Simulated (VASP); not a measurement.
# LaNiC2 (Amm2) in VASP: single point with PBEsol

Aim: the single point of LaNiC2 with PBEsol.

All numbers are computed with VASP 6.6.1; they aren't measurements. Logs are shortened: lines on timing, memory, paths and dates and some standing lists are left out, and cuts for length are marked.

### Step 1. The cell of the first run

The structure is orthorhombic, space group Amm2 (No. 38). The conventional cell has a = 3.997 Å, b = 4.539 Å, c = 6.119 Å, α = 90.00°, β = 90.00°, γ = 90.00°. Within 4.0 Å of La (site symmetry mm2) lie 12 C at 2.80 to 3.76 Å and 6 Ni at 3.10 to 3.11 Å and 6 La at 3.81 to 4.00 Å. Ni (site symmetry mm2) has 4 C at 1.97 to 2.02 Å within 2.6 Å. Within 1.8 Å of C (site symmetry m) lie 1 C at 1.36 Å.

### Step 2. Single point, PBEsol

INCAR

```
SYSTEM = LaNiC2
PREC     = Accurate       ! precision mode
ENCUT    = 600            ! plane-wave cutoff, eV
EDIFF    = 1E-6           ! SCF threshold, eV
ISMEAR   = 0              ! smearing method
SIGMA    = 0.1            ! smearing width, eV
LREAL    = .FALSE.        ! projectors in reciprocal space
LASPH    = .TRUE.         ! aspherical terms in the spheres
NELM     = 200            ! most SCF steps
ALGO     = Normal         ! electronic algorithm
ISIF     = 2              ! what is computed and relaxed
LWAVE    = .FALSE.        ! write WAVECAR
LCHARG   = .FALSE.        ! write CHGCAR
GGA      = PS             ! functional
NBANDS   = 22             ! bands
GGA_COMPAT= .FALSE.      
LMAXMIX  = 6              ! l up to which the mixer works
```

KPOINTS

```
Automatic mesh
0
G
  6 6 6
  0 0 0
```

POSCAR

```
LaNiC2
1.0
    3.9968026200      0.0000000000      0.0000000000
    0.0000000000      2.2694031300      3.0597332000
    0.0000000000     -2.2694031300      3.0597332000
La Ni C
1 1 2
Direct
    0.0000000000      0.0005396900      0.0005396900
    0.5000000000      0.6115784400      0.6115784400
    0.5000000000      0.4510784200      0.1518024500
    0.5000000000      0.1518024500      0.4510784200
```

Potentials or basis: VASP PAW PBE potentials, release 64 (La, Ni, C).

Started as:

```console
$ cat potpaw_PBE.64/La/POTCAR potpaw_PBE.64/Ni/POTCAR potpaw_PBE.64/C/POTCAR > POTCAR
$ mpirun -np 1 vasp_std > vasp.out
```

OUTCAR:

```text
SYSTEM = LaNiC2
   PREC = Accurate
   ENCUT = 600
   EDIFF = 1E-6
   ISMEAR = 0
   LREAL = .FALSE.
   LASPH = .TRUE.
   NELM = 200
   ISIF = 2
   GGA = PS

 ion  position               nearest neighbor table
   1  0.000  0.001  0.001-   3 2.80   4 2.80   3 2.80   4 2.80   4 2.83   3 2.83   4 2.83   3 2.83
                             2 3.10   2 3.10   2 3.10   2 3.10   2 3.11   2 3.11
   2  0.500  0.612  0.612-   4 1.97   3 1.97   3 2.02   4 2.02   1 3.10   1 3.10   1 3.10   1 3.10
                             1 3.11   1 3.11
   3  0.500  0.451  0.152-   4 1.36   2 1.97   2 2.02   1 2.80   1 2.80   1 2.83   1 2.83
   4  0.500  0.152  0.451-   3 1.36   2 1.97   2 2.02   1 2.80   1 2.80   1 2.83   1 2.83

  LATTYP: Found a base centered orthorhombic cell.
 ALAT       =     4.5388062600
 B/A-ratio  =     1.3482545959
 C/A-ratio  =     0.8805845394

  Lattice vectors:

 A1 = (   0.0000000000,   2.2694031300,  -3.0597332000)
 A2 = (   0.0000000000,   2.2694031300,   3.0597332000)
 A3 = (   3.9968026200,   0.0000000000,   0.0000000000)

Analysis of symmetry for initial positions (statically):
=====================================================================
 Subroutine PRICEL returns:
 Original cell was already a primitive cell.

 Routine SETGRP: Setting up the symmetry group for a
 base centered orthorhombic supercell.

 Subroutine GETGRP returns: Found  4 space group operations
 (whereof  4 operations were pure point group operations)
 out of a pool of  8 trial point group operations.

The static configuration has the point symmetry C_2v.

Analysis of symmetry for dynamics (positions and initial velocities):
=====================================================================
 Subroutine PRICEL returns:
 Original cell was already a primitive cell.

 Routine SETGRP: Setting up the symmetry group for a
 base centered orthorhombic supercell.

 Subroutine GETGRP returns: Found  4 space group operations
 (whereof  4 operations were pure point group operations)
 out of a pool of  8 trial point group operations.

The dynamic configuration has the point symmetry C_2v.

 Subroutine INISYM returns: Found  4 space group operations
 (whereof  4 operations are pure point group operations),
 and found     1 'primitive' translations

----------------------------------------------------------------------------------------

                                     Primitive cell

  volume of cell :      55.5057

  direct lattice vectors                    reciprocal lattice vectors
     3.996802620  0.000000000  0.000000000     0.250199996  0.000000000  0.000000000
     0.000000000  2.269403130  3.059733200     0.000000000  0.220322248  0.163412941
     0.000000000 -2.269403130  3.059733200     0.000000000 -0.220322248  0.163412941

  length of vectors
     3.996802620  3.809482619  3.809482619     0.250199996  0.274309464  0.274309464

  position of ions in fractional coordinates (direct lattice)
     0.000000000  0.000539690  0.000539690
     0.500000000  0.611578440  0.611578440
     0.500000000  0.451078420  0.151802450
     0.500000000  0.151802450  0.451078420

  ion indices of the primitive-cell ions
   primitive index   ion index
                 1           1
                 2           2
                 3           3
                 4           4

----------------------------------------------------------------------------------------

 KPOINTS: Automatic mesh

Automatic generation of k-mesh.
 Grid dimensions read from file:
 generate k-points for:    6    6    6

 Generating k-lattice:

  Cartesian coordinates                     Fractional coordinates (reciprocal lattice)
     0.041699999  0.000000000  0.000000000     0.166666667  0.000000000  0.000000000
     0.000000000  0.036720375  0.027235490     0.000000000  0.166666667  0.000000000
     0.000000000 -0.036720375  0.027235490     0.000000000  0.000000000  0.166666667

  Length of vectors
     0.041699999  0.045718244  0.045718244

  Shift w.r.t. Gamma in fractional coordinates (k-lattice)
     0.000000000  0.000000000  0.000000000

 Subroutine IBZKPT returns following result:
 ===========================================

 Found     52 irreducible k-points:

 Following reciprocal coordinates:
            Coordinates               Weight
  0.000000  0.000000  0.000000      1.000000
  0.166667  0.000000  0.000000      2.000000
  0.333333  0.000000  0.000000      2.000000
  0.500000  0.000000  0.000000      1.000000
  0.000000  0.166667  0.000000      4.000000
  0.166667  0.166667  0.000000      8.000000
[... 16 lines left out ...]
  0.333333  0.333333  0.166667      8.000000
  0.500000  0.333333  0.166667      4.000000
 [... further k-points ...]
   k-points           NKPTS =     52   k-points in BZ     NKDIM =     52   number of bands    NBANDS=     22
   number of dos      NEDOS =    301   number of ions     NIONS =      4
   total plane-waves  NPLWV =  28800
   dimension x,y,z NGX =    32 NGY =   30 NGZ =   30
   dimension x,y,z NGXF=    64 NGYF=   60 NGZF=   60
   ions per type =               1   1   2
   NGX,Y,Z   is equivalent  to a cutoff of  13.31, 13.09, 13.09 a.u.
   NGXF,Y,Z  is equivalent  to a cutoff of  26.62, 26.18, 26.18 a.u.
 SYSTEM =  LaNiC2
   PREC   = accura    normal or accurate (medium, high low for compatibility)
   ISTART =      0    job   : 0-new  1-cont  2-samecut
   ICHARG =      2    charge: 1-file 2-atom 10-const
   ISPIN  =      1    spin polarized calculation?
   LNONCOLLINEAR =      F non collinear calculations
   LSORBIT =      F    spin-orbit coupling
   LASPH  =      T    aspherical Exc in radial PAW
   ENCUT  =  600.0 eV  44.10 Ry    6.64 a.u.   7.98  7.61  7.61*2*pi/ulx,y,z
   NELM   =    200;   NELMIN=  2; NELMDL= -5     # of ELM steps
   EDIFF  = 0.1E-05   stopping-criterion for ELM
   LREAL  =      F    real-space projection
   EDIFFG = 0.1E-04   stopping-criterion for IOM
   NSW    =      0    number of steps for IOM
   IBRION =     -1    ionic relax: 0-MD 1-quasi-New 2-CG
   NFREE  =      0    steps in history (QN), initial steepest desc. (CG)
   ISIF   =      2    stress and relaxation
   ISYM   =      2    0-nonsym 1-usesym 2-fastsym
   POTIM  = 0.5000    time-step for ionic-motion
   TEBEG  =    0.0;   TEEND  =   0.0 temperature during run
   PSTRESS=    0.0 pullay stress
   NELECT =      29.0000    total number of electrons
   NUPDOWN=      -1.0000    fix difference up-down
   EMIN   =  10.00;   EMAX   =-10.00  energy-range for DOS
   EFERMI =   0.00;   METHOD = LEGACY
   ISMEAR =     0;   SIGMA  =   0.10  broadening in eV -4-tet -1-fermi 0-gaus
   EFERMI_NEDOS =   21; number of points for ismear=-14 and -15
   IALGO  =     38    algorithm
   IMIX   =      4    mixing-type and parameters
     AMIX     =   0.40;   BMIX     =  1.00
     AMIX_MAG =   1.60;   BMIX_MAG =  1.00
  volume/ion in A,a.u.               =      13.88        93.64
  Fermi-wavevector in a.u.,A,eV,Ry     =   1.318545  2.491688 23.654547  1.738560
  Thomas-Fermi vector in A             =   2.448507
   LORBIT       =      0    0 simple, 1 ext, 2 COOP (PROOUT), +10 PAW based schemes
   GGA     = PS    functional components
   LHFCALC =     F    Hartree Fock is set to
   AEXX    =    0.0000 exact exchange contribution
   IVDW    =     0    specifies the selected vdW correction
   LEPSILON=     F    determine dielectric tensor
   LRPA    =     F    only Hartree local field effects (RPA)
 non-spin polarized calculation
 Gauss-broadening in eV      SIGMA  =   0.10
  energy-cutoff  :      600.00
  volume of cell :       55.51
 maximum number of plane-waves:      1876
 NGX is ok and might be reduce to    32
   NGX = 15   NGY = 15   NGZ = 15

 number of electron      28.9999994 magnetization

 Free energy of the ion-electron system (eV)
  ---------------------------------------------------
  ext. energy  EPLUGINS =         0.00000000
  ---------------------------------------------------
  free energy    TOTEN  =       -31.92823900 eV

  energy without entropy =      -31.91685271  energy(sigma->0) =      -31.92254586

 E-fermi :   9.0610     XC(G=0): -11.5000

 val. band max:        9.0560755882   @ k =   0.1667  -0.3333   0.3333
 cond. band min:       9.0732404761   @ k =   0.3333   0.1667   0.1667
 fundamental gap:      0.0171648879
 Fermi energy:         9.0610089746

 k-point     1 :       0.0000    0.0000    0.0000
  band No.  band energies     occupation
      1     -23.3573      2.00000
      2      -7.1300      2.00000
      3      -7.0002      2.00000
      4      -6.8964      2.00000
      5      -6.0825      2.00000
      6       1.2592      2.00000
[... 14 lines left out ...]
     21      11.7710      0.00000
     22      11.8590      0.00000

 k-point     2 :       0.1667    0.0000    0.0000
  band No.  band energies     occupation
      1     -23.3455      2.00000
      2      -7.7793      2.00000
      3      -6.8759      2.00000
      4      -6.8084      2.00000
      5      -5.5970      2.00000
      6       1.2910      2.00000
[... 14 lines left out ...]
     21      11.7603      0.00000
     22      11.8603      0.00000

 k-point     3 :       0.3333    0.0000    0.0000
  band No.  band energies     occupation
      1     -23.3218      2.00000
      2      -8.4159      2.00000
      3      -6.8344      2.00000
      4      -6.7143      2.00000
      5      -4.9982      2.00000
      6       1.3548      2.00000
[... 14 lines left out ...]
     21      11.7617      0.00000
     22      11.8699      0.00000

 k-point     4 :       0.5000    0.0000    0.0000
  band No.  band energies     occupation
      1     -23.3098      2.00000
      2      -8.6560      2.00000
      3      -6.8134      2.00000
      4      -6.6741      2.00000
      5      -4.7699      2.00000
      6       1.3866      2.00000
[... 14 lines left out ...]
     21      11.7529      0.00000
     22      11.8239      0.00000

 k-point     5 :       0.0000    0.1667    0.0000
  band No.  band energies     occupation
      1     -23.3394      2.00000
      2      -7.4093      2.00000
      3      -7.0950      2.00000
      4      -6.8713      2.00000
      5      -5.7909      2.00000
      6       1.0297      2.00000
[... 14 lines left out ...]
     21      11.7716      0.00000
     22      11.8565      0.00000

 k-point     6 :       0.1667    0.1667    0.0000
  band No.  band energies     occupation
      1     -23.3280      2.00000
      2      -7.7571      2.00000
      3      -7.1143      2.00000
      4      -6.8278      2.00000
      5      -5.4640      2.00000
      6       1.0854      2.00000
[... 14 lines left out ...]
     21      11.7951      0.00000
     22      11.8447      0.00000

 k-point     7 :       0.3333    0.1667    0.0000
  band No.  band energies     occupation
      1     -23.3050      2.00000
      2      -8.2983      2.00000
      3      -7.0298      2.00000
      4      -6.7632      2.00000
      5      -5.0771      2.00000
      6       1.2144      2.00000
[... 324 lines left out ...]
      6       1.3400      2.00000
[... 14 lines left out ...]
     21      11.7391      0.00000
     22      11.9043      0.00000

 k-point    21 :       0.0000    0.3333    0.1667
  band No.  band energies     occupation
      1     -23.2916      2.00000
      2      -7.8969      2.00000
      3      -7.0478      2.00000
      4      -6.9986      2.00000
      5      -5.3592      2.00000
      6       1.1185      2.00000
[... 14 lines left out ...]
     21      11.8266      0.00000
     22      11.8342      0.00000

 k-point    22 :       0.1667    0.3333    0.1667
  band No.  band energies     occupation
      1     -23.2810      2.00000
      2      -7.8708      2.00000
      3      -7.2491      2.00000
      4      -6.9970      2.00000
      5      -5.2905      2.00000
      6       1.1742      2.00000
[... 14 lines left out ...]
     21      11.7612      0.00000
     22      11.8607      0.00000

 k-point    23 :       0.3333    0.3333    0.1667
  band No.  band energies     occupation
      1     -23.2596      2.00000
      2      -8.0035      2.00000
      3      -7.3854      2.00000
      4      -6.9362      2.00000
      5      -5.2998      2.00000
      6       1.1968      2.00000
[... 14 lines left out ...]
     21      11.7478      0.00000
     22      11.8293      0.00000

 k-point    24 :       0.5000    0.3333    0.1667
  band No.  band energies     occupation
      1     -23.2489      2.00000
      2      -8.1471      2.00000
      3      -7.3300      2.00000
      4      -6.9018      2.00000
      5      -5.3574      2.00000
      6       1.1761      2.00000
[... 14 lines left out ...]
     21      11.7065      0.00000
     22      11.8474      0.00000

 [... further k-points ...]

------------------------ aborting loop because EDIFF is reached ----------------------------------------

  FORCE on cell =-STRESS in cart. coord.  units (eV):
  Direction    XX          YY          ZZ          XY          YZ          ZX
  --------------------------------------------------------------------------------------
  -------------------------------------------------------------------------------------
  Total       -1.3468645     -0.8417727     -1.4932237      0.0000000      0.0000000      0.0000000
  in kB      -38.8773436    -24.2978317    -43.1020123      0.0000000      0.0000000      0.0000000
  external PRESSURE =     -35.4257292 kB  Pullay stress =       0.0000000 kB

 VOLUME and BASIS-vectors are now :
 -----------------------------------------------------------------------------
  energy-cutoff  :      600.00
  volume of cell :       55.51
      direct lattice vectors                 reciprocal lattice vectors
     3.996802620  0.000000000  0.000000000     0.250199996  0.000000000  0.000000000
     0.000000000  2.269403130  3.059733200     0.000000000  0.220322248  0.163412941
     0.000000000 -2.269403130  3.059733200     0.000000000 -0.220322248  0.163412941

 POSITION                                       TOTAL-FORCE (eV/Angst)
 -----------------------------------------------------------------------------------
      0.00000      0.00000      0.00330         0.000000      0.000000     -0.039155
      1.99840      0.00000      3.74253         0.000000      0.000000      0.114402
      1.99840      0.67918      1.84465         0.000000      0.309486     -0.037623
      1.99840     -0.67918      1.84465         0.000000     -0.309486     -0.037623
 -----------------------------------------------------------------------------------
    total drift:                                0.000000     -0.000000      0.000565

  FREE ENERGIE OF THE ION-ELECTRON SYSTEM (eV)
  ---------------------------------------------------
  free  energy   TOTEN  =       -31.9282390002 eV

  energy  without entropy=      -31.9168527140  energy(sigma->0) =      -31.92254586
```

Run time: 83 s. Hardware: 1 thread of Intel Xeon 8481C, shared host; peak memory 0.26 GiB.

Results:

```
Free energy            : -31.9282 eV
Pressure               : -3.5 GPa
Largest force          : 0.312 eV/Å
Band gap on the k mesh : zero (an odd number of electrons rules out a gap without spin polarisation)
```

Forces in eV/Å, atoms in the order of the input:
```
La   0.000  0.000 -0.039
Ni   0.000  0.000  0.114
C    0.000  0.309 -0.038
C    0.000 -0.309 -0.038
```

Stress tensor (GPa, compression positive):
```
-3.89  0.00  0.00
 0.00 -2.43  0.00
 0.00  0.00 -4.31
```

Caveat: the cell stands under tension; the PAW data sets were made with another functional, which shifts forces and pressure a little; spin-orbit coupling is left out, which moves the levels of the heavy elements; an odd number of electrons without spin polarisation forces a metal; a magnetic or distorted state may lie lower. Spin polarisation is off, so any magnetic state and its effect on volume and gap are missing.
